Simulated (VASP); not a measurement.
# NaSi11HN16 (a cell with a defect) in VASP: further runs, part 3 of 3

VASP 6.6.1.

### 5 Single point, r2SCAN

POSCAR

```
NaSi11HN16
1.0
    7.6633883346      0.0000000000      0.0000000000
   -3.8316941673      6.6366889768      0.0000000000
    0.0000000000      0.0000000000      5.8522779955
Si N Na H
11 16 1 1
Direct
    0.2309303398      0.8255096946      0.3707198659
    0.3947576851      0.2343065016      0.1114406621
    0.8200759355      0.5883605823      0.1244008036
    0.1819372393      0.4115008790      0.3530717039
    0.5903973372      0.7626468693      0.3681303883
    0.7690835524      0.1749063116      0.1188093819
    0.2315666887      0.8245140092      0.8722900735
    0.8458620377      0.6103660512      0.6244948691
    0.1857683236      0.4058515821      0.8669070388
    0.5920948924      0.7634331010      0.8693968682
    0.7928359606      0.1743084982      0.6187613536
    0.3359454015      0.6722999978      0.3595667224
    0.6604546747      0.3271860939      0.1232571372
    0.9672070792      0.6641287019      0.3643271244
    0.3014259592      0.9709857016      0.1215241055
    0.6787414329      0.7083152578      0.1195845240
    0.3414186903      0.3340135797      0.3267293338
    0.0239905516      0.3416416226      0.1089339915
    0.7076567488      0.0296613379      0.3691346018
    0.3364663010      0.6680227894      0.8731574821
    0.7214655465      0.3518789238      0.6509475007
    0.9691273303      0.6762750564      0.8856538002
    0.2706289326      0.9303329141      0.6218081156
    0.6791313718      0.7049127901      0.6188139331
    0.3387847387      0.3163906716      0.8796158071
    0.0485803179      0.3273213861      0.6092804071
    0.7065948746      0.0283925659      0.8680227639
    0.4174382117      0.2294370400      0.5908784450
    0.6576329249      0.3266084903      0.8116654870
```

INCAR.step1

```
PREC = Accurate ; ENCUT = 580
ISMEAR = -1 ; SIGMA = 0.01
LREAL = F ; LASPH = T
NELM = 120 ; NBANDS = 86
NELECT = 134.0 ; GGA = PE
ALGO = Normal ; EDIFF = 1E-5
LWAVE = T ; LCHARG = F
GGA_COMPAT = F
```

INCAR.step2

```
PREC = Accurate ; ENCUT = 580
EDIFF = 1E-6 ; ISMEAR = -1
SIGMA = 0.01 ; LREAL = F
LASPH = T ; NELM = 120
ALGO = Normal ; ISIF = 2
LWAVE = F ; LCHARG = F
METAGGA = R2SCAN ; LMIXTAU = T
NBANDS = 86 ; NELECT = 134.0
ISTART = 1 ; GGA_COMPAT = F
```

KPOINTS

```
Automatic mesh
0
Gamma
  1 1 1
  0.25 0.25 0.25
```

Started as:

```sh
cat potpaw_PBE.64/Si/POTCAR potpaw_PBE.64/N/POTCAR potpaw_PBE.64/Na_pv/POTCAR potpaw_PBE.64/H/POTCAR > POTCAR
cp INCAR.step1 INCAR
mpirun -np 1 vasp_std > vasp.out
cp INCAR.step2 INCAR
mpirun -np 1 vasp_std > vasp.out
```

Run time: 14 min. Hardware: 1 thread of Intel Xeon 8259CL, shared host; peak memory 0.55 GiB.

Results (log left out):

```
Free energy   : -265.9745 eV
Largest force : 0.385 eV/Å
```

Forces on the atoms (eV/Å):
```
Si  -0.069 -0.076  0.137
Si  -0.168  0.227 -0.004
Si  -0.027  0.039 -0.012
Si   0.230 -0.022  0.049
Si   0.026 -0.017 -0.017
Si   0.121  0.148 -0.042
Si  -0.138 -0.044 -0.071
Si  -0.016 -0.142  0.002
Si   0.171 -0.030 -0.086
Si   0.047 -0.006  0.027
Si   0.049  0.154  0.024
N    0.013 -0.002  0.061
N    0.163  0.082 -0.069
N    0.012  0.077  0.130
N    0.007 -0.175 -0.007
N   -0.084 -0.047  0.035
N   -0.174 -0.042 -0.341
N   -0.071 -0.146  0.127
N   -0.045  0.164  0.009
N   -0.018 -0.006  0.071
N    0.008  0.001  0.090
N    0.055 -0.005 -0.173
N    0.135 -0.239 -0.035
N   -0.107  0.006  0.045
N   -0.122 -0.054  0.312
N   -0.113 -0.060  0.044
N    0.002  0.153  0.001
Na   0.024  0.023  0.008
H    0.091  0.039 -0.315
```

Levels at points of the mesh, in eV from the Fermi level:
| k point | band 64 | band 65 | band 66 | band 67 | band 68 | band 69 | band 70 | band 71 |
| --- | --- | --- | --- | --- | --- | --- | --- | --- |
| (0.25, 0.25, 0.25) | -1.36 | -1.22 | -1.00 | -0.25 | 4.47 | 4.62 | 4.86 | 4.96 |

Caveat: the cell carries a net charge on a neutralising background, which shifts energy and pressure; the cell is charged against a uniform background, so pressure and absolute levels hang on convention; the PAW data sets were made with another functional, which shifts forces and pressure a little.

### 6 Single point, r2SCAN

POSCAR

```
NaSi11HN16
1.0
    7.6633883346      0.0000000000      0.0000000000
   -3.8316941673      6.6366889768      0.0000000000
    0.0000000000      0.0000000000      5.8522779955
Si N Na H
11 16 1 1
Direct
    0.2373854376      0.8300459727      0.3832228580
    0.4155113355      0.2046266574      0.1248487930
    0.8311693916      0.5905100922      0.1224446811
    0.1712149545      0.4245067377      0.3520958404
    0.5978105231      0.7620308243      0.3678499818
    0.7722539806      0.1671922260      0.1195270323
    0.2365657304      0.8306808345      0.8591649161
    0.8406278017      0.5999756437      0.6221863636
    0.1727546292      0.4226730923      0.8804862945
    0.5972194856      0.7617469423      0.8705345519
    0.7927869500      0.1677969395      0.6180390639
    0.3420987626      0.6748898516      0.3684862921
    0.6679197255      0.3243013082      0.1233283732
    0.9738193435      0.6653554956      0.3696090826
    0.3049090836      0.9559678133      0.1216896404
    0.6771677520      0.6976475033      0.1197800624
    0.3104150095      0.3215033828      0.2563933752
    0.0160692745      0.3607847516      0.1151148976
    0.7202446630      0.0262568393      0.3685577080
    0.3411696487      0.6741946042      0.8657378215
    0.7072151228      0.3381437050      0.6358398959
    0.9741520623      0.6740564857      0.8758810679
    0.2945810576      0.9661951174      0.6207865740
    0.6641928883      0.6825911274      0.6192972229
    0.3156336296      0.3229608700      0.9790382352
    0.0599198561      0.3217369874      0.6155425589
    0.7178132777      0.0260407628      0.8685572560
    0.3834789514      0.2814195136      0.6122305493
    0.6460082568      0.3078364533      0.7975378632
```

INCAR.step1

```
SYSTEM = NaSi11HN16
ALGO = Normal ; EDIFF = 1E-5
ENCUT = 580 ; GGA = PE
GGA_COMPAT = .FALSE. ; ISMEAR = -1
LASPH = .TRUE. ; LCHARG = .FALSE.
LREAL = .FALSE. ; LWAVE = .TRUE.
NBANDS = 86 ; NELM = 120
PREC = Accurate ; SIGMA = 0.01
```

INCAR.step2

```
SYSTEM = NaSi11HN16
ALGO = Normal ; EDIFF = 1E-6
ENCUT = 580 ; GGA_COMPAT = .FALSE.
ISIF = 2 ; ISMEAR = -1
ISTART = 1 ; LASPH = .TRUE.
LCHARG = .FALSE. ; LMIXTAU = .TRUE.
LREAL = .FALSE. ; LWAVE = .FALSE.
METAGGA = R2SCAN ; NBANDS = 86
NELM = 120 ; PREC = Accurate
SIGMA = 0.01
```

KPOINTS is that of step 5.

Potentials or basis: VASP PAW PBE potentials, release 64 (Si, N, Na_pv, H).

Started as:

```sh
cat potpaw_PBE.64/Si/POTCAR potpaw_PBE.64/N/POTCAR potpaw_PBE.64/Na_pv/POTCAR potpaw_PBE.64/H/POTCAR > POTCAR
cp INCAR.step1 INCAR
mpirun -np 1 vasp_std > vasp.out
cp INCAR.step2 INCAR
mpirun -np 1 vasp_std > vasp.out
```

Run time: 18 min. Hardware: 1 thread of Intel Xeon 8259CL, shared host; peak memory 0.54 GiB.

The run converged. Its results:

```yaml
Free_energy: -279.5970 eV
Pressure: 3.4 GPa
Largest_force: 0.371 eV/Å
Band_gap_on_the_k_mesh: 3.83 eV
```

Forces in eV/Å, atoms in the order of the input:
```
Si  -0.089 -0.108 -0.022
Si  -0.276  0.157 -0.035
Si  -0.047  0.031  0.017
Si   0.161 -0.015 -0.075
Si   0.000 -0.043 -0.008
Si   0.152  0.225 -0.036
Si  -0.071 -0.087  0.051
Si   0.009 -0.064 -0.050
Si   0.181 -0.026  0.054
Si   0.004 -0.032  0.030
Si   0.054  0.088 -0.004
N   -0.040 -0.052  0.077
N    0.055 -0.025 -0.066
N    0.021  0.071  0.126
N   -0.020  0.078 -0.001
N   -0.077  0.003  0.031
N    0.047 -0.003  0.055
N    0.000 -0.198  0.060
N   -0.084  0.131  0.019
N   -0.062 -0.043  0.094
N    0.062  0.017  0.119
N    0.053  0.000 -0.143
N    0.087 -0.360 -0.010
N   -0.058  0.057  0.049
N    0.017 -0.122 -0.157
N   -0.100  0.048  0.075
N   -0.033  0.136  0.035
Na  -0.022  0.067  0.012
H    0.075  0.066 -0.298
```

Stress tensor (GPa, compression positive):
```
 6.74 -1.79 -0.41
-1.79  4.91  0.29
-0.41  0.29 -1.41
```

Levels at points of the mesh, in eV from the valence-band top:
```
           k point  band 63  band 64  band 65  band 66  band 67  band 68  band 69  band 70
(0.25, 0.25, 0.25)    -1.05    -0.78    -0.51     0.00     3.89     5.22     5.49     5.72
```

Caveat: the PAW data sets were made with another functional, which shifts forces and pressure a little.

### 7 Single point, PBE, collinear spin

INCAR

```
PREC = Accurate
ENCUT = 520
EDIFF = 1E-6
ISMEAR = 0
SIGMA = 0.01
LREAL = F
LASPH = T
NELM = 200
ALGO = Normal
ISIF = 2
LWAVE = F
LCHARG = T
ISPIN = 2
MAGMOM = 0 0 0 0 0 0 0 0 0 0 0 0.02 0 0 0 0 0.31 0 0 0.01 0 0 0.03 0 0.31 0.03 0 0.02 0
LORBIT = 11
NUPDOWN = 1.0
GGA = PE
LELF = T
LVHAR = T
NELECT = 133.0
NBANDS = 90
GGA_COMPAT = F
```

KPOINTS is that of step 6.

POSCAR

```
NaSi11HN16
1.0
    7.6633883300      0.0000000000      0.0000000000
   -3.8316941700      6.6366889800      0.0000000000
    0.0000000000      0.0000000000      5.8522780000
Si N Na H
11 16 1 1
Direct
    0.2353828652      0.8302193274      0.3757494658
    0.4020814731      0.2241167354      0.1152242561
    0.8258896717      0.5914294431      0.1238892738
    0.1767046058      0.4180672183      0.3526335246
    0.5941766189      0.7636309547      0.3677893611
    0.7691810252      0.1722320483      0.1191730654
    0.2353467768      0.8288149529      0.8680209811
    0.8452964357      0.6084264786      0.6237115312
    0.1799788101      0.4130038590      0.8716943949
    0.5948781657      0.7637481240      0.8697136684
    0.7916166088      0.1711292846      0.6182906893
    0.3384104752      0.6747179594      0.3628538075
    0.6633895315      0.3276528851      0.1240797101
    0.9719393053      0.6672901755      0.3667748746
    0.3041567086      0.9685161979      0.1219823486
    0.6791712404      0.7056978413      0.1195337250
    0.3354654993      0.3356108464      0.3092751210
    0.0214558936      0.3476228794      0.1108281992
    0.7118685370      0.0289422885      0.3685922415
    0.3383110317      0.6710016365      0.8719339617
    0.7189532417      0.3485514684      0.6469636853
    0.9730310030      0.6779680658      0.8817607297
    0.2868842286      0.9490947400      0.6222647416
    0.6745539107      0.6978827488      0.6186328367
    0.3352995568      0.3225121447      0.9041985571
    0.0521169754      0.3242362278      0.6111459867
    0.7104742838      0.0280025425      0.8684183908
    0.4123229680      0.2559455786      0.5982481232
    0.6615512524      0.3233377468      0.8111091744
```

Started as:

```sh
cat potpaw_PBE.64/Si/POTCAR potpaw_PBE.64/N/POTCAR potpaw_PBE.64/Na_pv/POTCAR potpaw_PBE.64/H/POTCAR > POTCAR
mpirun -np 1 vasp_std > vasp.out
```

Wall time 14 min (1 thread of Intel Xeon 8259CL, shared host); peak memory 0.68 GiB.

The run converged. Its results:

* Free energy: -214.5919 eV
* Largest force: 0.232 eV/Å
* Net moment: 1.00 μB per cell
* Site moments: Si +0.00, -0.01, -0.00 (each value once); N +0.01, -0.00, +0.00, +0.32, +0.02, +0.03 (each value once); Na +0.03; H +0.00 μB
* Valence electrons inside the program's atomic spheres: Si 1.70, 1.76, 1.67, 1.71, 1.64, 1.66, 1.69 (each value once); N 3.98, 3.95, 3.96, 3.94, 3.97, 4.03, 3.93, 3.92 (each value once); Na 6.22; H 0.72

Forces in eV/Å, atoms in the order of the input:
```
Si  -0.032 -0.064  0.084
Si  -0.027  0.039  0.031
Si  -0.007 -0.030 -0.016
Si  -0.038  0.096 -0.003
Si  -0.024 -0.080  0.010
Si   0.076  0.077 -0.046
Si  -0.084 -0.037 -0.011
Si   0.048 -0.012 -0.026
Si  -0.008  0.031 -0.042
Si   0.028 -0.077  0.014
Si   0.059  0.041 -0.016
N    0.015 -0.032  0.032
N    0.090  0.043 -0.058
N    0.066  0.082  0.076
N   -0.001 -0.083 -0.019
N   -0.010 -0.004  0.018
N    0.066 -0.057 -0.215
N   -0.110 -0.113  0.091
N   -0.035  0.093  0.007
N   -0.037 -0.007  0.064
N    0.010 -0.001 -0.109
N    0.070  0.040 -0.108
N    0.010 -0.039 -0.024
N   -0.035  0.006  0.045
N   -0.082  0.038  0.090
N   -0.029 -0.070  0.086
N    0.000  0.104  0.012
Na   0.028  0.011  0.026
H   -0.008  0.004  0.007
```

Caveat: the k points lie up to 0.54 Å⁻¹ apart; the cell carries a net charge on a neutralising background, which shifts energy and pressure; the cell is charged against a uniform background, so pressure and absolute levels hang on convention; the total moment is fixed, so each spin has its own Fermi level and the state may be an excited one.
